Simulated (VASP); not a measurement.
# MnSe (F-43m) in VASP: a series of runs

Runs on MnSe. Level: PBEsol+D4. Tasks: single point.

All numbers are computed with VASP 6.6.1; they aren't measurements. Logs are shortened: lines on timing, memory, paths and dates and some standing lists are left out, and cuts for length are marked.

### Step 1. Starting point

The structure is cubic, space group F-43m (No. 216). Conventional cell: a = 5.820 Å, b = 5.820 Å, c = 5.820 Å, α = 90.00°, β = 90.00°, γ = 90.00°. Mn (site symmetry -43m) is surrounded by 4 Se at 2.52 Å. Around Se (site symmetry -43m) lie 4 Mn at 2.52 Å.

### Step 2. Single point, PBEsol+D4, collinear spin, typed start

Input file INCAR:

```
SYSTEM = MnSe
  ALGO = Normal
  EDIFF = 1E-6
  ENCUT = 520
  GGA = PS
  ISIF = 2
  ISMEAR = -1
  ISPIN = 2
  IVDW = 13
  LASPH = .True.
  LCHARG = .False.
  LMAXMIX = 4
  LORBIT = 11
  LREAL = .False.
  LWAVE = .False.
  MAGMOM = 4 0
  NBANDS = 20
  NELM = 150
  PREC = Accurate
  SIGMA = 0.3
```

Input file KPOINTS:

```
k-points
0
Gamma
  9 9 9
  0 0 0
```

Input file POSCAR:

```
MnSe
1.0
    0.0000000000      2.9100000000      2.9100000000
    2.9100000000      0.0000000000      2.9100000000
    2.9100000000      2.9100000000      0.0000000000
Mn Se
1 1
Direct
    0.0000000000      0.0000000000      0.0000000000
    0.2500000000      0.2500000000      0.2500000000
```

Potentials or basis: VASP PAW PBE potentials, release 64 (Mn_pv, Se).

Started as:

```sh
$ cat potpaw_PBE.64/Mn_pv/POTCAR potpaw_PBE.64/Se/POTCAR > POTCAR
$ mpirun -np 1 vasp_std > vasp.out
```

OUTCAR:

```text
SYSTEM = MnSe
   EDIFF = 1E-6
   ENCUT = 520
   GGA = PS
   ISIF = 2
   ISMEAR = -1
   ISPIN = 2
   IVDW = 13
   LASPH = .True.
   LORBIT = 11
   LREAL = .False.
   NELM = 150
   PREC = Accurate

 ion  position               nearest neighbor table
   1  0.000  0.000  0.000-   2 2.52   2 2.52   2 2.52   2 2.52
   2  0.250  0.250  0.250-   1 2.52   1 2.52   1 2.52   1 2.52

  LATTYP: Found a face centered cubic cell.
 ALAT       =     5.8200000000

  Lattice vectors:

 A1 = (   0.0000000000,   2.9100000000,   2.9100000000)
 A2 = (   2.9100000000,   0.0000000000,   2.9100000000)
 A3 = (   2.9100000000,   2.9100000000,   0.0000000000)

Analysis of symmetry for initial positions (statically):
=====================================================================
 Subroutine PRICEL returns:
 Original cell was already a primitive cell.

 Routine SETGRP: Setting up the symmetry group for a
 face centered cubic supercell.

 Subroutine GETGRP returns: Found 24 space group operations
 (whereof 24 operations were pure point group operations)
 out of a pool of 48 trial point group operations.

The static configuration has the point symmetry T_d .

Analysis of symmetry for dynamics (positions and initial velocities):
=====================================================================
 Subroutine PRICEL returns:
 Original cell was already a primitive cell.

 Routine SETGRP: Setting up the symmetry group for a
 face centered cubic supercell.

 Subroutine GETGRP returns: Found 24 space group operations
 (whereof 24 operations were pure point group operations)
 out of a pool of 48 trial point group operations.

The dynamic configuration has the point symmetry T_d .

Analysis of structural, dynamic, and magnetic symmetry:
=====================================================================
 Subroutine PRICEL returns:
 Original cell was already a primitive cell.

 Routine SETGRP: Setting up the symmetry group for a
 face centered cubic supercell.

 Subroutine GETGRP returns: Found 24 space group operations
 (whereof 24 operations were pure point group operations)
 out of a pool of 48 trial point group operations.

The overall configuration has the point symmetry T_d .

 Subroutine INISYM returns: Found 24 space group operations
 (whereof 24 operations are pure point group operations),
 and found     1 'primitive' translations

----------------------------------------------------------------------------------------

                                     Primitive cell

  volume of cell :      49.2843

  direct lattice vectors                    reciprocal lattice vectors
     0.000000000  2.910000000  2.910000000    -0.171821306  0.171821306  0.171821306
     2.910000000  0.000000000  2.910000000     0.171821306 -0.171821306  0.171821306
     2.910000000  2.910000000  0.000000000     0.171821306  0.171821306 -0.171821306

  length of vectors
     4.115361467  4.115361467  4.115361467     0.297603232  0.297603232  0.297603232

  position of ions in fractional coordinates (direct lattice)
     0.000000000  0.000000000  0.000000000
     0.250000000  0.250000000  0.250000000

  ion indices of the primitive-cell ions
   primitive index   ion index
                 1           1
                 2           2

----------------------------------------------------------------------------------------

 KPOINTS: k-points

Automatic generation of k-mesh.
 Grid dimensions read from file:
 generate k-points for:    9    9    9

 Generating k-lattice:

  Cartesian coordinates                     Fractional coordinates (reciprocal lattice)
    -0.019091256  0.019091256  0.019091256     0.111111111  0.000000000  0.000000000
     0.019091256 -0.019091256  0.019091256     0.000000000  0.111111111  0.000000000
     0.019091256  0.019091256 -0.019091256     0.000000000  0.000000000  0.111111111

  Length of vectors
     0.033067026  0.033067026  0.033067026

  Shift w.r.t. Gamma in fractional coordinates (k-lattice)
     0.000000000  0.000000000  0.000000000

 Subroutine IBZKPT returns following result:
 ===========================================

 Found     35 irreducible k-points:

 Following reciprocal coordinates:
            Coordinates               Weight
  0.000000  0.000000  0.000000      1.000000
  0.111111  0.000000  0.000000      8.000000
  0.222222  0.000000  0.000000      8.000000
  0.333333  0.000000  0.000000      8.000000
  0.444444  0.000000  0.000000      8.000000
  0.111111  0.111111  0.000000      6.000000
[... 16 lines left out ...]
 -0.333333  0.333333  0.000000     12.000000
  0.444444  0.444444  0.000000      6.000000
 [... further k-points ...]
   k-points           NKPTS =     35   k-points in BZ     NKDIM =     35   number of bands    NBANDS=     20
   number of dos      NEDOS =    301   number of ions     NIONS =      2
   total plane-waves  NPLWV =  32768
   dimension x,y,z NGX =    32 NGY =   32 NGZ =   32
   dimension x,y,z NGXF=    64 NGYF=   64 NGZF=   64
   ions per type =               1   1
   NGX,Y,Z   is equivalent  to a cutoff of  12.93, 12.93, 12.93 a.u.
   NGXF,Y,Z  is equivalent  to a cutoff of  25.85, 25.85, 25.85 a.u.
 SYSTEM =  MnSe
   PREC   = accura    normal or accurate (medium, high low for compatibility)
   ISTART =      0    job   : 0-new  1-cont  2-samecut
   ICHARG =      2    charge: 1-file 2-atom 10-const
   ISPIN  =      2    spin polarized calculation?
   LNONCOLLINEAR =      F non collinear calculations
   LSORBIT =      F    spin-orbit coupling
   LASPH  =      T    aspherical Exc in radial PAW
   ENCUT  =  520.0 eV  38.22 Ry    6.18 a.u.   7.65  7.65  7.65*2*pi/ulx,y,z
   NELM   =    150;   NELMIN=  2; NELMDL= -5     # of ELM steps
   EDIFF  = 0.1E-05   stopping-criterion for ELM
   LREAL  =      F    real-space projection
   EDIFFG = 0.1E-04   stopping-criterion for IOM
   NSW    =      0    number of steps for IOM
   IBRION =     -1    ionic relax: 0-MD 1-quasi-New 2-CG
   NFREE  =      0    steps in history (QN), initial steepest desc. (CG)
   ISIF   =      2    stress and relaxation
   ISYM   =      2    0-nonsym 1-usesym 2-fastsym
   POTIM  = 0.5000    time-step for ionic-motion
   TEBEG  =    0.0;   TEEND  =   0.0 temperature during run
   PSTRESS=    0.0 pullay stress
   NELECT =      19.0000    total number of electrons
   NUPDOWN=      -1.0000    fix difference up-down
   EMIN   =  10.00;   EMAX   =-10.00  energy-range for DOS
   EFERMI =   0.00;   METHOD = LEGACY
   ISMEAR =    -1;   SIGMA  =   0.30  broadening in eV -4-tet -1-fermi 0-gaus
   EFERMI_NEDOS =   21; number of points for ismear=-14 and -15
   IALGO  =     38    algorithm
   IMIX   =      4    mixing-type and parameters
     AMIX     =   0.40;   BMIX     =  1.00
     AMIX_MAG =   1.60;   BMIX_MAG =  1.00
  volume/ion in A,a.u.               =      24.64       166.29
  Fermi-wavevector in a.u.,A,eV,Ry     =   1.191488  2.251586 19.315428  1.419644
  Thomas-Fermi vector in A             =   2.327549
   LORBIT       =     11    0 simple, 1 ext, 2 COOP (PROOUT), +10 PAW based schemes
   GGA     = PS    functional components
   LHFCALC =     F    Hartree Fock is set to
   AEXX    =    0.0000 exact exchange contribution
   IVDW    =    13    specifies the selected vdW correction
   LEPSILON=     F    determine dielectric tensor
   LRPA    =     F    only Hartree local field effects (RPA)
 spin polarized calculation
  energy-cutoff  :      520.00
  volume of cell :       49.28
 maximum number of plane-waves:      1363
   NGX = 15   NGY = 15   NGZ = 15

 number of electron      19.0000012 magnetization       4.5033966

 Free energy of the ion-electron system (eV)
  ---------------------------------------------------
  ext. energy  EPLUGINS =         0.00000000
  ---------------------------------------------------
  free energy    TOTEN  =       -14.03736345 eV

  energy without entropy =      -13.66738703  energy(sigma->0) =      -13.85237524

 E-fermi :   3.4643     XC(G=0):  -9.3393

 val. band max:        3.3849725775   @ k =   0.2222   0.1111   0.0000
 cond. band min:       3.4923147457   @ k =   0.2222   0.1111   0.0000
 fundamental gap:      0.1073421682
 Fermi energy:         3.4642725027

 spin component 1

 k-point     1 :       0.0000    0.0000    0.0000
  band No.  band energies     occupation
      1     -46.7222      1.00000
      2     -46.7222      1.00000
      3     -46.7222      1.00000
      4     -10.3336      1.00000
      5      -0.8616      1.00000
      6      -0.8616      1.00000
[... 12 lines left out ...]
     19      14.3018      0.00000
     20      15.1412      0.00000
[... 507 lines left out ...]
 k-point    24 :       0.4444    0.4444    0.0000
  band No.  band energies     occupation
      1     -46.7243      1.00000
      2     -46.7230      1.00000
      3     -46.7230      1.00000
      4      -9.5531      1.00000
      5      -1.9819      1.00000
      6      -0.3275      1.00000
[... 12 lines left out ...]
     19      17.2336      0.00000
     20      17.2336      0.00000

 [... further k-points ...]

 spin component 2

 k-point     1 :       0.0000    0.0000    0.0000
  band No.  band energies     occupation
      1     -42.5008      1.00000
      2     -42.5008      1.00000
      3     -42.5008      1.00000
      4     -10.1531      1.00000
      5       0.6362      0.99992
      6       0.6362      0.99992
[... 12 lines left out ...]
     19      15.1382      0.00000
     20      15.8905      0.00000
[... 507 lines left out ...]
 k-point    24 :       0.4444    0.4444    0.0000
  band No.  band energies     occupation
      1     -42.5038      1.00000
      2     -42.5019      1.00000
      3     -42.5019      1.00000
      4      -9.4302      1.00000
      5      -1.2480      1.00000
      6       0.5217      0.99995
[... 12 lines left out ...]
     19      17.7555      0.00000
     20      17.7555      0.00000

 [... further k-points ...]

------------------------ aborting loop because EDIFF is reached ----------------------------------------

  DFT-D4 for vdW energy calculation

  Edisp (eV):   -0.40081

  FORCE on cell =-STRESS in cart. coord.  units (eV):
  Direction    XX          YY          ZZ          XY          YZ          ZX
  --------------------------------------------------------------------------------------
  -------------------------------------------------------------------------------------
  Total      -1.02385    -1.02385    -1.02385     0.00000     0.00000    -0.00000
  in kB     -33.28434   -33.28434   -33.28434     0.00000     0.00000    -0.00000
  external pressure =      -33.28 kB  Pullay stress =        0.00 kB

 VOLUME and BASIS-vectors are now :
 -----------------------------------------------------------------------------
  energy-cutoff  :      520.00
  volume of cell :       49.28
      direct lattice vectors                 reciprocal lattice vectors
     0.000000000  2.910000000  2.910000000    -0.171821306  0.171821306  0.171821306
     2.910000000  0.000000000  2.910000000     0.171821306 -0.171821306  0.171821306
     2.910000000  2.910000000  0.000000000     0.171821306  0.171821306 -0.171821306

 POSITION                                       TOTAL-FORCE (eV/Angst)
 -----------------------------------------------------------------------------------
      0.00000      0.00000      0.00000         0.000000      0.000000      0.000000
      1.45500      1.45500      1.45500        -0.000000      0.000000     -0.000000
 -----------------------------------------------------------------------------------
    total drift:                                0.000000      0.000000      0.000000

  FREE ENERGIE OF THE ION-ELECTRON SYSTEM (eV)
  ---------------------------------------------------
  free  energy   TOTEN  =       -14.4381758162 eV

  energy  without entropy=      -14.0681993957  energy(sigma->0) =      -14.25318761

 total charge

# of ion       s       p       d       tot
------------------------------------------
    1        0.267   6.199   4.943  11.409
    2        1.438   2.414   0.035   3.887
--------------------------------------------------
tot          1.704   8.613   4.979  15.296

 magnetization (x)

# of ion       s       p       d       tot
------------------------------------------
    1        0.050   0.057   3.947   4.053
    2        0.008  -0.005   0.019   0.022
--------------------------------------------------
tot          0.058   0.052   3.965   4.075
```

Run time: 43 s. Hardware: 1 thread of AMD EPYC 9R14 (Zen 4), shared host; peak memory 0.2 GiB.

Results:

```yaml
Free_energy: -14.4382 eV
Pressure: -3.3 GPa
Band_gap_on_the_k_mesh: none (metal or under the smearing width)
Net_moment: 4.50 μB per cell
Site_moments: Mn +4.05; Se +0.02 μB
Valence_electrons_inside_the_program's_atomic_spheres: Mn 11.41; Se 3.89
Dispersion_energy_per_atom: -0.200 eV
```

Caveat: the PAW data sets were made with another functional, which shifts forces and pressure a little; a cell with one magnetic atom can't hold antiferromagnetic order, which such compounds often take; semilocal functionals often make such compounds metallic where correlation or magnetic order opens a gap, which also shifts bond lengths; pairwise dispersion overbinds metals, which lowers pressure and volume.

### Step 3. Single point, PBEsol+D4, collinear spin, typed start

Input file INCAR:

```
SYSTEM = MnSe
  PREC = Accurate
  ENCUT = 520
  EDIFF = 1E-6
  ISMEAR = -1
  SIGMA = 0.2
  LREAL = .False.
  LASPH = .True.
  NELM = 150
  ALGO = Normal
  ISIF = 2
  LWAVE = .False.
  LCHARG = .False.
  ISPIN = 2
  MAGMOM = 4 0
  LORBIT = 11
  LMAXMIX = 4
  GGA = PS
  IVDW = 13
  NBANDS = 20
```

Input file KPOINTS:

```
regular mesh
0
Gamma
  9 9 9
  0 0 0
```

POSCAR is that of step 2.

Potentials or basis: VASP PAW PBE potentials, release 64 (Mn_pv, Se).

Started as:

```sh
$ cat potpaw_PBE.64/Mn_pv/POTCAR potpaw_PBE.64/Se/POTCAR > POTCAR
$ mpirun -np 1 vasp_std > vasp.out
```

OUTCAR:

```text
SYSTEM = MnSe
   PREC = Accurate
   ENCUT = 520
   EDIFF = 1E-6
   ISMEAR = -1
   LREAL = .False.
   LASPH = .True.
   NELM = 150
   ISIF = 2
   ISPIN = 2
   LORBIT = 11
   GGA = PS
   IVDW = 13

 ion  position               nearest neighbor table
   1  0.000  0.000  0.000-   2 2.52   2 2.52   2 2.52   2 2.52
   2  0.250  0.250  0.250-   1 2.52   1 2.52   1 2.52   1 2.52

  LATTYP: Found a face centered cubic cell.
 ALAT       =     5.8200000000

  Lattice vectors:

 A1 = (   0.0000000000,   2.9100000000,   2.9100000000)
 A2 = (   2.9100000000,   0.0000000000,   2.9100000000)
 A3 = (   2.9100000000,   2.9100000000,   0.0000000000)
[... 1321 lines left out ...]

 VOLUME and BASIS-vectors are now :
 -----------------------------------------------------------------------------
  energy-cutoff  :      520.00
  volume of cell :       49.28
      direct lattice vectors                 reciprocal lattice vectors
     0.000000000  2.910000000  2.910000000    -0.171821306  0.171821306  0.171821306
     2.910000000  0.000000000  2.910000000     0.171821306 -0.171821306  0.171821306
     2.910000000  2.910000000  0.000000000     0.171821306  0.171821306 -0.171821306

 POSITION                                       TOTAL-FORCE (eV/Angst)
 -----------------------------------------------------------------------------------
      0.00000      0.00000      0.00000        -0.000000     -0.000000     -0.000000
      1.45500      1.45500      1.45500         0.000000      0.000000      0.000000
 -----------------------------------------------------------------------------------
    total drift:                               -0.000000     -0.000000      0.000000

  FREE ENERGIE OF THE ION-ELECTRON SYSTEM (eV)
  ---------------------------------------------------
  free  energy   TOTEN  =       -14.3431508241 eV

  energy  without entropy=      -14.2054777661  energy(sigma->0) =      -14.27431430

 total charge

# of ion       s       p       d       tot
------------------------------------------
    1        0.269   6.204   4.923  11.397
    2        1.437   2.428   0.033   3.898
--------------------------------------------------
tot          1.705   8.632   4.957  15.294

 magnetization (x)

# of ion       s       p       d       tot
------------------------------------------
    1        0.052   0.062   4.074   4.188
    2        0.009   0.022   0.020   0.052
--------------------------------------------------
tot          0.061   0.084   4.094   4.240
```

OSZICAR:

```text
N       E                     dE             d eps       ncg     rms          rms(c)
DAV:   1     0.143963613188E+03    0.14396E+03   -0.99974E+03  2864   0.904E+02
DAV:   2    -0.728901721275E+01   -0.15125E+03   -0.14258E+03  2880   0.259E+02
DAV:   3    -0.148907105455E+02   -0.76017E+01   -0.75207E+01  3236   0.641E+01
DAV:   4    -0.149790568894E+02   -0.88346E-01   -0.88310E-01  3180   0.709E+00
DAV:   5    -0.149803134768E+02   -0.12566E-02   -0.12566E-02  3148   0.871E-01    0.933E+00
DAV:   6    -0.141254823707E+02    0.85483E+00   -0.65990E+00  3080   0.293E+01    0.966E+00
DAV:   7    -0.139474836514E+02    0.17800E+00   -0.10154E+00  3088   0.139E+01    0.491E+00
DAV:   8    -0.139480693159E+02   -0.58566E-03   -0.30153E-02  3184   0.137E+00    0.268E+00
DAV:   9    -0.139380269207E+02    0.10042E-01   -0.23347E-02  3008   0.139E+00    0.698E-01
DAV:  10    -0.139415018789E+02   -0.34750E-02   -0.98722E-03  2972   0.999E-01    0.334E-01
DAV:  11    -0.139422522889E+02   -0.75041E-03   -0.84905E-04  3056   0.222E-01    0.116E-01
DAV:  12    -0.139423225263E+02   -0.70237E-04   -0.14262E-04  3096   0.100E-01    0.463E-02
DAV:  13    -0.139423243567E+02   -0.18303E-05   -0.18089E-05  3044   0.464E-02    0.424E-02
DAV:  14    -0.139423373702E+02   -0.13014E-04   -0.12004E-05  2968   0.351E-02    0.859E-03
DAV:  15    -0.139423384164E+02   -0.10463E-05   -0.22399E-06  3112   0.118E-02    0.229E-03
DAV:  16    -0.139423384577E+02   -0.41315E-07   -0.15768E-07  1528   0.266E-03
   1 F= -.14343151E+02 E0= -.14274314E+02  d E =-.137673E+00  mag=     4.7058
```

It took 43 s on 1 thread of AMD EPYC 9R14 (Zen 4), shared host; peak memory 0.2 GiB.

What came out:

```
Free energy                                           : -14.3432 eV
Pressure                                              : -2.4 GPa
Band gap on the k mesh                                : none (metal or under the smearing width)
Net moment                                            : 4.71 μB per cell
Site moments                                          : Mn +4.19; Se +0.05 μB
Valence electrons inside the program's atomic spheres : Mn 11.40; Se 3.90
Dispersion energy per atom                            : -0.200 eV
```

Caveat: the PAW data sets were made with another functional, which shifts forces and pressure a little; a cell with one magnetic atom can't hold antiferromagnetic order, which such compounds often take; semilocal functionals often make such compounds metallic where correlation or magnetic order opens a gap, which also shifts bond lengths; pairwise dispersion overbinds metals, which lowers pressure and volume. With open d or f shells a metallic result of PBEsol can be an artefact of self-interaction; +U or a hybrid may open a gap.

(Continued in part 2 of 2.)
